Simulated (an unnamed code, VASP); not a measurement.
# RbBr in two plane-wave programs, part 2 of 2

One calculation is typed for both programs; each brings its own data sets. How far apart do they land? The cell is taken from a series of runs on this material, whose earlier steps may have relaxed, scaled, displaced or heated it; both programs get it as it stands.

VASP 6.6.1 and the unnamed code.

So far. Step 2 (VASP: single point, PBEsol, spin-orbit coupling): The run ends at a pressure of -0.02 GPa.

## (3) the unnamed code: single point, PBEsol, spin-orbit coupling

Level of this step: the unnamed code beside VASP: Kohn-Sham DFT, plane waves, PBEsol, spin-orbit coupling (unnamed code).

The unnamed code runs on its PAW fully relativistic soft_1 files.

The same cell, functional and mesh now go to the unnamed code, which takes its cutoff from its data sets.

input.yaml

```yaml
crystal:
  lattice:
    - [0.0, 3.427, 3.427]
    - [3.427, 0.0, 3.427]
    - [3.427, 3.427, 0.0]
  atoms:
    - { symbol: Rb, position: [0.0, 0.0, 0.0] }
    - { symbol: Br, position: [0.5, 0.5, 0.5] }
kpoints:
  mp_grid: { grid: [6, 6, 6] }
  band_path:
    path:
      - [[0.0, 0.0, 0.0], [0.5, 0.0, 0.5], [0.5, 0.25, 0.75], [0.375, 0.375, 0.75], [0.0, 0.0, 0.0], [0.5, 0.5, 0.5], [0.625, 0.25, 0.625], [0.5, 0.25, 0.75], [0.5, 0.5, 0.5], [0.375, 0.375, 0.75]]
      - [[0.625, 0.25, 0.625], [0.5, 0.0, 0.5]]
    npoints: 6
scf:
  occupations: { method: fixed }
  n_extra_bands: 12
hamiltonian:
  xc: pbesol
  pseudopotentials: { kind: paw_fr, paw: { folder: soft_1 }, xc_functional: pbe }
magnetization:
  noncollinear: true
  spin_orbit: true
output:
  optics:
    e_range: [0, 14]
    de: 0.025
    sigma: 0.1
    scissors: 1.31
    nscf_kmesh: { grid: [8, 8, 8] }
    kdotp_interpolation: "on"
    bands: { spectra_wanted_up_to: 14 }
  write_bands: true
```

Launch:

```sh
$ dft run input.yaml --threads 4 --pin off --max-ram 8192MiB --backend cpu --events-out ev --progress --plain --runs-dir out
```

Numbers of over 12 decimals in the logs are rounded to 6 here.

Output:

```text
scf.n_extra_bands = 12 over 16 filled bands (N_el = 16.0): the run solves 28 bands
Engine: dft, aarch64-unknown-linux-gnu
Pseudopotentials: kind: paw_fr
Pseudopotential: Rb, paw, valence charge 9, recommended cutoff 420 eV (normal), soft_1/Rb.paw
Pseudopotential: Br, paw, valence charge 7, recommended cutoff 420 eV (normal), soft_1/Br.paw
Functional definition: PBEsol
  exchange = pbesol_x
  correlation = pbesol_c
non-collinear run that drives no moment, with spin-orbit: no starting moment large enough to seed its density (crystal.atoms[].spin), no starting occupations that ask for one, no magnetisation constraint and no magnetic field, so the semilocal B_xc is pinned to zero
Crystal: 2 atoms, lattice volume = 80.496 Å³
Basis set: ecut = 420 eV, 1591 PW (Γ)
Bands: 28, of which v1, the nominal top of the filled ones, is band 16 counted from 1 (15 counted from 0)
Symmetry: 48 space group operations + 48 with time reversal
Magnetic group: BNS 225.117 (UNI 1619), of the structure as read, at distance tolerance 4.3e-5 Å
k-points: 16 of 216
Projection manifold: j_resolved (fully-relativistic pseudo-atomic orbitals)
Non-local potential: Rb, projectors of the file, resolved by j, l = 0: 3, l = 1: 4, l = 2: 4
Non-local potential: Br, projectors of the file, resolved by j, l = 0: 2, l = 1: 4, l = 2: 4
PAW form: soft (Blöchl's): semilocal exchange-correlation on the pseudo side does not see the compensation charge
PAW frozen core: Rb, regenerated for the run's functional, and the local potential with it (the file was generated under x = pbe(κ = 0.804, μ = 0.219515), c = pbe(β = 0.066725))
PAW frozen core: Br, regenerated for the run's functional, and the local potential with it (the file was generated under x = pbe(κ = 0.804, μ = 0.219515), c = pbe(β = 0.066725))
PAW one-centre angular grid: Rb, 110 points (default); XC on 64 Gauss nodes
PAW one-centre angular grid: Br, 110 points (default); XC on 64 Gauss nodes
Initial density: superposition of atomic densities (chi_scale 0.1, normalization cell, long waves kept (reshape's long-wave potential 0.00 eV rms))
Initial wavefunctions: pseudopotential atomic-orbital guess
Functional: x = pbesol(κ = 0.804, μ = 0.123457), c = pbesol(β = 0.046)
SCF iter   1: F=—  HF=-5958.396166 eV  |F-HF|=—  |Δ(HF+E_count)|=         —  Δρ=2.95e-2  dr2=1.39e0  dr2_m=0.00e0 (ungated)  ethr=3.10e-3  |M|=0.00e0 ∫|m|=0.00e0 μB  |m|>n=0.0e0 m-floor=0.0e0 τ_xc=0.0e0  β_m=0.30  ⟨swp⟩=5.8  Hψ=936  notcnv=0  defer=122
preconditioner: auto → none  [insulator: Δε(μ)=2.998 eV  Ē_g=13.902 eV  n_scr=14 (ndim 8)  ℏωp=15.5 eV  f_vac=0.000  ε∞_Penn≈2.2]
SCF iter   2: F=—  HF=-5957.906279 eV  |F-HF|=—  |Δ(HF+E_count)|=   4.90e-1  Δρ=1.18e-2  dr2=2.29e-1  dr2_m=0.00e0 (ungated)  ethr=3.10e-3  |M|=0.00e0 ∫|m|=0.00e0 μB  |m|>n=0.0e0 m-floor=0.0e0 τ_xc=0.0e0  β_m=0.39  ⟨swp⟩=3.9  Hψ=475  notcnv=0  defer=122
SCF iter   3: F=—  HF=-5957.825103 eV  |F-HF|=—  |Δ(HF+E_count)|=   8.12e-2  Δρ=3.84e-3  dr2=1.57e-2  dr2_m=0.00e0 (ungated)  ethr=1.43e-3  |M|=0.00e0 ∫|m|=0.00e0 μB  |m|>n=0.0e0 m-floor=0.0e0 τ_xc=0.0e0  β_m=0.54  ⟨swp⟩=3.0  Hψ=325  notcnv=0  defer=122
SCF iter   4: F=—  HF=-5957.830723 eV  |F-HF|=—  |Δ(HF+E_count)|=   5.62e-3  Δρ=1.16e-3  dr2=1.24e-3  dr2_m=0.00e0 (ungated)  ethr=9.84e-5  |M|=0.00e0 ∫|m|=0.00e0 μB  |m|>n=0.0e0 m-floor=0.0e0 τ_xc=0.0e0  β_m=0.63  ⟨swp⟩=2.9  Hψ=324  notcnv=0  defer=124
SCF iter   5: F=—  HF=-5957.831943 eV  |F-HF|=—  |Δ(HF+E_count)|=   1.22e-3  Δρ=1.33e-4  dr2=1.90e-5  dr2_m=0.00e0 (ungated)  ethr=7.77e-6  |M|=0.00e0 ∫|m|=0.00e0 μB  |m|>n=0.0e0 m-floor=0.0e0 τ_xc=0.0e0  β_m=0.80  ⟨swp⟩=4.0  Hψ=355  notcnv=0  defer=126
SCF iter   6: F=—  HF=-5957.831971 eV  |F-HF|=—  |Δ(HF+E_count)|=   2.75e-5  Δρ=2.22e-5  dr2=3.52e-7  dr2_m=0.00e0 (ungated)  ethr=1.19e-7  |M|=0.00e0 ∫|m|=0.00e0 μB  |m|>n=0.0e0 m-floor=0.0e0 τ_xc=0.0e0  β_m=0.85  ⟨swp⟩=2.1  Hψ=307  notcnv=0  defer=126
SCF iter   7: F=—  HF=-5957.832001 eV  |F-HF|=—  |Δ(HF+E_count)|=   3.04e-5  Δρ=1.38e-6  dr2=1.47e-9  dr2_m=0.00e0 (ungated)  ethr=2.20e-9  |M|=0.00e0 ∫|m|=0.00e0 μB  |m|>n=0.0e0 m-floor=0.0e0 τ_xc=0.0e0  β_m=0.92  ⟨swp⟩=2.5  Hψ=353  notcnv=0  defer=124
SCF iter   8: F=-5957.832001 eV  HF=-5957.832001 eV  |F-HF|=2.73e-12  |Δ(HF+E_count)|=   1.56e-9  Δρ=9.86e-8  dr2=7.09e-12  dr2_m=0.00e0 (ungated)  ethr=1.00e-12  |M|=0.00e0 ∫|m|=0.00e0 μB  |m|>n=0.0e0 m-floor=0.0e0 τ_xc=0.0e0  ⟨swp⟩=11.6  Hψ=1644  notcnv=0
SCF 1 converged in 8 iterations: F = -5957.832001 eV  dr2 = 7.09e-12
  greatest PAW one-centre occupation: 0.973 electrons in one spin orbital (limit 2), on the Rb atom at site 0 (counted from 0), in its partial waves of l = 0
NSCF: frozen V_eff on 62 k-points
NSCF: frozen V_eff on 29 k-points
output.optics: what the bands over the 54 summed would add to eps1, eps2 and the energy-loss function is held between a lower and an upper bound (7 Lanczos steps). eps1, eps2 and their loss function (loss_summed_bands) are given on every row as the summed bands alone make them. Along an axis, on a row where the two bounds hold the loss function to about 1 % of the greater of itself and 0.5 % of |1/eps|, its cell (loss_completed) is given, with the completed eps1 and eps2 that it is formed of (a cell that is left empty reads nan in the table and null in the record). The two bounds hold it so along every axis on all 561 rows up to 14.000 eV. [rest of the remark cut]
SCF converged after 8 iterations
Magnetization: |M| = 0.0000 μB,  M = (+0.0000, +0.0000, +0.0000) μB
Absolute magnetization: 0.0000 μB (∫|m|)
  site 0: m = (+0.0000, +0.0000, +0.0000) μB, |m| = 0.0000 μB  (R = 1.41 Å)
  site 1: m = (+0.0000, +0.0000, +0.0000) μB, |m| = 0.0000 μB  (R = 1.41 Å)
Free energy (F): -5957.832001 eV
Harris-Foulkes:  -5957.832001 eV  (|F-HF|=2.73e-12)
Internal energy: -5957.832001 eV  (E = F + TS)
E sigma→0 (E₀):  -5957.832001 eV
Fermi energy:    1.311037 eV
--- Per-component energies (eV) ---
  E_band       = -108.034645
  E_kinetic    = 313.907408
  E_local      = -783.956612  (includes V_loc(G=0)·N_el)
  E_nonlocal   = 240.787048
  E_hartree    = 203.407708
  E_xc         = -318.579091
  E_vxc        = -238.756386  (∫ρ·V_xc dr)
  E_paw        = -4843.275604  (= ΣΔE_a)
  E_vpaw       = -46.831546  (= ΣTr[D̂ρ^β])
  E_aug_tail   = -0.000019  (compensation charges beyond the density's cutoff)
  E_ewald      = -770.339449
  E_core_change = 0.216611  (= ΣΔE_core)
  E_smearing   = -0.000000  (= −TS)
  E_closure    = 0.000000  (closes the sum)
  Σ components = -5957.832001   (vs F -5957.832001, Δ=0.00e0)
--- Band table (eV; the first three rows and the last of 16) ---
  k-point 0: bands = [... 12 lower, 1.3110, 1.3110, 1.3110, 1.3110, 5.3623, 5.3623, 8.3501, 8.3501, ... 8 higher]
  k-point 1: bands = [... 12 lower, 1.0782, 1.0782, 1.2090, 1.2090, 6.0117, 6.0117, 8.2048, 8.2048, ... 8 higher]
  k-point 2: bands = [... 12 lower, 0.7971, 0.7971, 1.0192, 1.0192, 7.2612, 7.2612, 8.3480, 8.3480, ... 8 higher]
  k-point 15: bands = [... 12 lower, 0.8504, 0.8504, 0.9768, 0.9768, 7.3522, 7.3522, 8.9088, 8.9088, ... 8 higher]
```

Wall time 42 s (4 threads of Arm Neoverse V2, shared host); peak memory 1.2 GiB.

In the SCF lines HF is the Harris–Foulkes energy and dr2 the Hartree energy of the density residual, in eV; the loop may stop once dr2 is under the threshold and the program's other checks hold. Hψ counts applications of the Hamiltonian.

## (4) Comparison

Known differences besides the potentials themselves: spin-orbit coupling enters by fully relativistic files in the unnamed code and inside the spheres in VASP; fixed occupations in the unnamed code, narrow Gaussian smearing in VASP; the cutoff is 420 eV in the unnamed code and 520 eV in VASP; the unnamed code makes its cores anew for this functional, VASP keeps those of its PBE data sets. Total energies have different zeros and are not compared.

Both answers:

```tsv
quantity	unnamed code	VASP	difference
gap on the k mesh (eV)	4.051	4.050	+0.001
```

A gap on the mesh is an upper bound, since the band edges may lie between its points.

## (5) Summary of results

```json
{"difference in gap on the k mesh (single point, PBEsol, spin-orbit coupling)": "0.0013 eV"}
```

In words: The difference in gap on the k mesh is 0.0013 eV (single point, PBEsol, spin-orbit coupling), within the 0.08 eV picked in this series as the mark of a large difference. How closely two codes agree says nothing of how well the functional describes the real material.

[Lines on the potential files, build, host, timing and source positions are cut from VASP's logs without a mark.]

[Logs are printed without paths, hosts, clocks, repeated set-up lines and the standing remarks that a program may print on its own settings, such as how far it seeks lower states.]

[Hosts, paths, dates, database ids (printed as entryN), source tags and the programs' standing remarks are cut or masked in the printed files.]

[VASP runs that did not converge can be left out without a line of their own.]
